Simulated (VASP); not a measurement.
# LaC2 (I4/mmm) in VASP: a series of runs, part 2 of 2

VASP 6.6.1. Earlier steps stand in the parts before.

## Step 3: Single point, r2SCAN

This run uses another cell than the first one, of 18.99 Å³/atom.

POSCAR

```
LaC2
1.0
   -2.0427271797      2.0427271797      3.4125071237
    2.0427271797     -2.0427271797      3.4125071237
    2.0427271797      2.0427271797     -3.4125071237
La C
1 2
Direct
    0.0000000000      0.0000000000      0.0000000000
    0.4030000000      0.4030000000      0.0000000000
    0.5970000000      0.5970000000      0.0000000000
```

INCAR.step1

```
PREC     = Accurate       # precision mode
ENCUT    = 520            # plane-wave cutoff, eV
ISMEAR   = -1             # smearing method
SIGMA    = 0.1            # smearing width, eV
LREAL    = False          # projectors in reciprocal space
LASPH    = True           # aspherical terms in the spheres
NELM     = 80             # most SCF steps
NBANDS   = 16             # bands
GGA      = PE             # functional
ALGO     = Normal         # electronic algorithm
EDIFF    = 1E-4           # SCF threshold, eV
LWAVE    = True           # write WAVECAR
LCHARG   = False          # write CHGCAR
```

INCAR.step2

```
PREC     = Accurate       # precision mode
ENCUT    = 520            # plane-wave cutoff, eV
EDIFF    = 1E-6           # SCF threshold, eV
ISMEAR   = -1             # smearing method
SIGMA    = 0.1            # smearing width, eV
LREAL    = False          # projectors in reciprocal space
LASPH    = True           # aspherical terms in the spheres
NELM     = 80             # most SCF steps
ALGO     = Normal         # electronic algorithm
ISIF     = 2              # what is computed and relaxed
LWAVE    = False          # write WAVECAR
LCHARG   = True           # write CHGCAR
METAGGA  = R2SCAN         # meta-GGA
LMIXTAU  = True         
LELF     = True           # ELF
LVHAR    = True         
NBANDS   = 16             # bands
ISTART   = 1
```

KPOINTS

```
regular mesh
0
Gamma
  12 12 12
```

Potentials or basis: VASP PAW PBE potentials, release 64 (La, C).

Command:

```sh
$ cat potpaw_PBE.64/La/POTCAR potpaw_PBE.64/C/POTCAR > POTCAR
$ cp INCAR.step1 INCAR
$ mpirun -np 1 vasp_std > vasp.out
$ cp INCAR.step2 INCAR
$ mpirun -np 1 vasp_std > vasp.out
```

OUTCAR:

```text
PREC = Accurate
   ENCUT = 520
   EDIFF = 1E-6
   ISMEAR = -1
   LREAL = False
   LASPH = True
   NELM = 80
   ISIF = 2
   METAGGA = R2SCAN
   ISTART = 1

 ion  position               nearest neighbor table
   1  0.000  0.000  0.000-   2 2.75   3 2.75
   2  0.403  0.403  0.000-   3 1.32   1 2.75
   3  0.597  0.597  0.000-   2 1.32   1 2.75

  LATTYP: Found a body centered tetragonal cell.
 ALAT       =     4.0854543594
 C/A-ratio  =     1.6705643111

  Lattice vectors:

 A1 = (  -2.0427271797,   2.0427271797,   3.4125071237)
 A2 = (   2.0427271797,  -2.0427271797,   3.4125071237)
 A3 = (   2.0427271797,   2.0427271797,  -3.4125071237)

Analysis of symmetry for initial positions (statically):
=====================================================================
 Subroutine PRICEL returns:
 Original cell was already a primitive cell.

 Routine SETGRP: Setting up the symmetry group for a
 body centered tetragonal supercell.

 Subroutine GETGRP returns: Found 16 space group operations
 (whereof 16 operations were pure point group operations)
 out of a pool of 16 trial point group operations.

The static configuration has the point symmetry D_4h.

Analysis of symmetry for dynamics (positions and initial velocities):
=====================================================================
 Subroutine PRICEL returns:
 Original cell was already a primitive cell.

 Routine SETGRP: Setting up the symmetry group for a
 body centered tetragonal supercell.

 Subroutine GETGRP returns: Found 16 space group operations
 (whereof 16 operations were pure point group operations)
 out of a pool of 16 trial point group operations.

The dynamic configuration has the point symmetry D_4h.

 Subroutine INISYM returns: Found 16 space group operations
 (whereof 16 operations are pure point group operations),
 and found     1 'primitive' translations

----------------------------------------------------------------------------------------

                                     Primitive cell

  volume of cell :      56.9579

  direct lattice vectors                    reciprocal lattice vectors
    -2.042727180  2.042727180  3.412507124     0.000000000  0.244770817  0.146519841
     2.042727180 -2.042727180  3.412507124     0.244770817  0.000000000  0.146519841
     2.042727180  2.042727180 -3.412507124     0.244770817  0.244770817  0.000000000

  length of vectors
     4.471093102  4.471093102  4.471093102     0.285273231  0.285273231  0.346158209

  position of ions in fractional coordinates (direct lattice)
     0.000000000  0.000000000  0.000000000
     0.403000000  0.403000000  0.000000000
     0.597000000  0.597000000  0.000000000

  ion indices of the primitive-cell ions
   primitive index   ion index
                 1           1
                 2           2
                 3           3

----------------------------------------------------------------------------------------

 KPOINTS: regular mesh

Automatic generation of k-mesh.
 Grid dimensions read from file:
 generate k-points for:   12   12   12

 Generating k-lattice:

  Cartesian coordinates                     Fractional coordinates (reciprocal lattice)
     0.000000000  0.020397568  0.012209987     0.083333333  0.000000000  0.000000000
     0.020397568  0.000000000  0.012209987     0.000000000  0.083333333  0.000000000
     0.020397568  0.020397568  0.000000000     0.000000000  0.000000000  0.083333333

  Length of vectors
     0.023772769  0.023772769  0.028846517

  Shift w.r.t. Gamma in fractional coordinates (k-lattice)
     0.000000000  0.000000000  0.000000000

 Subroutine IBZKPT returns following result:
 ===========================================

 Found    163 irreducible k-points:

 Following reciprocal coordinates:
            Coordinates               Weight
  0.000000  0.000000  0.000000      1.000000
  0.083333  0.000000 -0.000000      8.000000
  0.166667  0.000000 -0.000000      8.000000
  0.250000  0.000000  0.000000      8.000000
  0.333333  0.000000 -0.000000      8.000000
  0.416667  0.000000  0.000000      8.000000
[... 16 lines left out ...]
  0.500000  0.166667 -0.000000     16.000000
 -0.416667  0.166667 -0.000000     16.000000
 [... further k-points ...]
   k-points           NKPTS =    163   k-points in BZ     NKDIM =    163   number of bands    NBANDS=     16
   number of dos      NEDOS =    301   number of ions     NIONS =      3
   total plane-waves  NPLWV =  46656
   dimension x,y,z NGX =    36 NGY =   36 NGZ =   36
   dimension x,y,z NGXF=    72 NGYF=   72 NGZF=   72
   ions per type =               1   2
   NGX,Y,Z   is equivalent  to a cutoff of  13.39, 13.39, 13.39 a.u.
   NGXF,Y,Z  is equivalent  to a cutoff of  26.77, 26.77, 26.77 a.u.
 SYSTEM =  unknown system
   PREC   = accura    normal or accurate (medium, high low for compatibility)
   ISTART =      1    job   : 0-new  1-cont  2-samecut
   ICHARG =      0    charge: 1-file 2-atom 10-const
   ISPIN  =      1    spin polarized calculation?
   LNONCOLLINEAR =      F non collinear calculations
   LSORBIT =      F    spin-orbit coupling
   LASPH  =      T    aspherical Exc in radial PAW
   ENCUT  =  520.0 eV  38.22 Ry    6.18 a.u.   8.31  8.31  8.31*2*pi/ulx,y,z
   NELM   =     80;   NELMIN=  2; NELMDL=  0     # of ELM steps
   EDIFF  = 0.1E-05   stopping-criterion for ELM
   LREAL  =      F    real-space projection
   EDIFFG = 0.1E-04   stopping-criterion for IOM
   NSW    =      0    number of steps for IOM
   IBRION =     -1    ionic relax: 0-MD 1-quasi-New 2-CG
   NFREE  =      0    steps in history (QN), initial steepest desc. (CG)
   ISIF   =      2    stress and relaxation
   ISYM   =      2    0-nonsym 1-usesym 2-fastsym
   POTIM  = 0.5000    time-step for ionic-motion
   TEBEG  =    0.0;   TEEND  =   0.0 temperature during run
   PSTRESS=    0.0 pullay stress
   NELECT =      19.0000    total number of electrons
   NUPDOWN=      -1.0000    fix difference up-down
   EMIN   =  10.00;   EMAX   =-10.00  energy-range for DOS
   EFERMI =   0.00;   METHOD = LEGACY
   ISMEAR =    -1;   SIGMA  =   0.10  broadening in eV -4-tet -1-fermi 0-gaus
   EFERMI_NEDOS =   21; number of points for ismear=-14 and -15
   IALGO  =     38    algorithm
   IMIX   =      4    mixing-type and parameters
     AMIX     =   0.40;   BMIX     =  1.00
     AMIX_MAG =   1.60;   BMIX_MAG =  1.00
  volume/ion in A,a.u.               =      18.99       128.12
  Fermi-wavevector in a.u.,A,eV,Ry     =   1.135380  2.145557 17.539106  1.289088
  Thomas-Fermi vector in A             =   2.272085
   LORBIT       =      0    0 simple, 1 ext, 2 COOP (PROOUT), +10 PAW based schemes
   METAGGA = R2SCAN    functional components
   LHFCALC =     F    Hartree Fock is set to
   AEXX    =    0.0000 exact exchange contribution
   IVDW    =     0    specifies the selected vdW correction
   LEPSILON=     F    determine dielectric tensor
   LRPA    =     F    only Hartree local field effects (RPA)
 non-spin polarized calculation
  energy-cutoff  :      520.00
  volume of cell :       56.96
 maximum number of plane-waves:      1554
 NGX is ok and might be reduce to    36
   NGX = 17   NGY = 17   NGZ = 17

 number of electron      19.0000000 magnetization

 Free energy of the ion-electron system (eV)
  ---------------------------------------------------
  ext. energy  EPLUGINS =         0.00000000
  ---------------------------------------------------
  free energy    TOTEN  =       -50.46058940 eV

  energy without entropy =      -50.42290690  energy(sigma->0) =      -50.44174815

 E-fermi :   6.6398     XC(G=0): -10.2533

 val. band max:        6.6303661043   @ k =  -0.1667   0.1667   0.1667
 cond. band min:       6.6428639180   @ k =   0.2500   0.2500   0.1667
 fundamental gap:      0.0124978136
 Fermi energy:         6.6397933972

 k-point     1 :       0.0000    0.0000    0.0000
  band No.  band energies     occupation
      1     -27.6913      2.00000
      2     -10.8186      2.00000
      3     -10.8186      2.00000
      4     -10.6472      2.00000
      5      -8.9557      2.00000
      6       0.8369      2.00000
[... 8 lines left out ...]
     15       8.8834      0.00000
     16       8.8834      0.00000
[... 419 lines left out ...]
 k-point    24 :      -0.4167    0.1667   -0.0000
  band No.  band energies     occupation
      1     -27.6441      2.00000
      2     -11.5737      2.00000
      3     -10.8957      2.00000
      4     -10.7604      2.00000
      5      -8.2285      2.00000
      6      -0.0436      2.00000
[... 8 lines left out ...]
     15       8.8127      0.00000
     16       8.9277      0.00000

 [... further k-points ...]
[... 5 lines left out ...]
  --------------------------------------------------------------------------------------
  -------------------------------------------------------------------------------------
  Total       -2.3882537     -2.3882537     -5.9781293      0.0000000      0.0000000      0.0000000
  in kB      -67.1794958    -67.1794958   -168.1595709      0.0000000      0.0000000      0.0000000
  external PRESSURE =    -100.8395209 kB  Pullay stress =       0.0000000 kB

 VOLUME and BASIS-vectors are now :
 -----------------------------------------------------------------------------
  energy-cutoff  :      520.00
  volume of cell :       56.96
      direct lattice vectors                 reciprocal lattice vectors
    -2.042727180  2.042727180  3.412507124     0.000000000  0.244770817  0.146519841
     2.042727180 -2.042727180  3.412507124     0.244770817  0.000000000  0.146519841
     2.042727180  2.042727180 -3.412507124     0.244770817  0.244770817  0.000000000

 POSITION                                       TOTAL-FORCE (eV/Angst)
 -----------------------------------------------------------------------------------
      0.00000      0.00000      0.00000        -0.000000     -0.000000     -0.000000
      0.00000      0.00000      2.75048        -0.000000     -0.000000      1.591601
      0.00000      0.00000      4.07453         0.000000      0.000000     -1.591601
 -----------------------------------------------------------------------------------
    total drift:                                0.000000     -0.000000      0.000000

  FREE ENERGIE OF THE ION-ELECTRON SYSTEM (eV)
  ---------------------------------------------------
  free  energy   TOTEN  =       -50.4605893993 eV

  energy  without entropy=      -50.4229069017  energy(sigma->0) =      -50.44174815
```

It took 11 min on 1 thread of Intel Xeon Platinum 8259CL at 2.50GHz (Skylake/Cascade Lake), shared host; peak memory 0.36 GiB.

Results:

* Free energy: -50.4606 eV
* Pressure: -10.1 GPa
* Largest force: 1.592 eV/Å
* Band gap on the k mesh: zero (an odd number of electrons rules out a gap without spin polarisation)

Forces in eV/Å, atoms in the order of the input:
```
La   0.000  0.000  0.000
C    0.000  0.000  1.592
C    0.000  0.000 -1.592
```

Stress tensor (GPa, compression positive):
```
 -6.72   0.00   0.00
  0.00  -6.72   0.00
  0.00   0.00 -16.82
```

Levels at points of the mesh, in eV from the Fermi level:
```csv
k point,band 7,band 8,band 9,band 10,band 11,band 12,band 13,band 14
"(0.00, 0.00, 0.00)",-4.99,-3.48,-3.48,-0.11,-0.11,0.53,1.71,2.19
"(0.50, 0.00, 0.00)",-5.06,-4.65,-2.87,0.96,1.37,1.80,2.12,2.15
"(0.50, 0.50, 0.00)",-4.07,-3.79,-3.51,-2.05,1.92,1.95,1.98,2.12
"(0.50, 0.50, 0.50)",-3.73,-3.73,-3.07,-0.56,2.03,2.04,2.06,2.09
```

Caveat: the stress differs along the axes, from -17 to -7 GPa; the PAW data sets were made with another functional, which shifts forces and pressure a little; spin-orbit coupling is left out, which moves the levels of the heavy elements; an odd number of electrons without spin polarisation forces a metal; a magnetic or distorted state may lie lower.
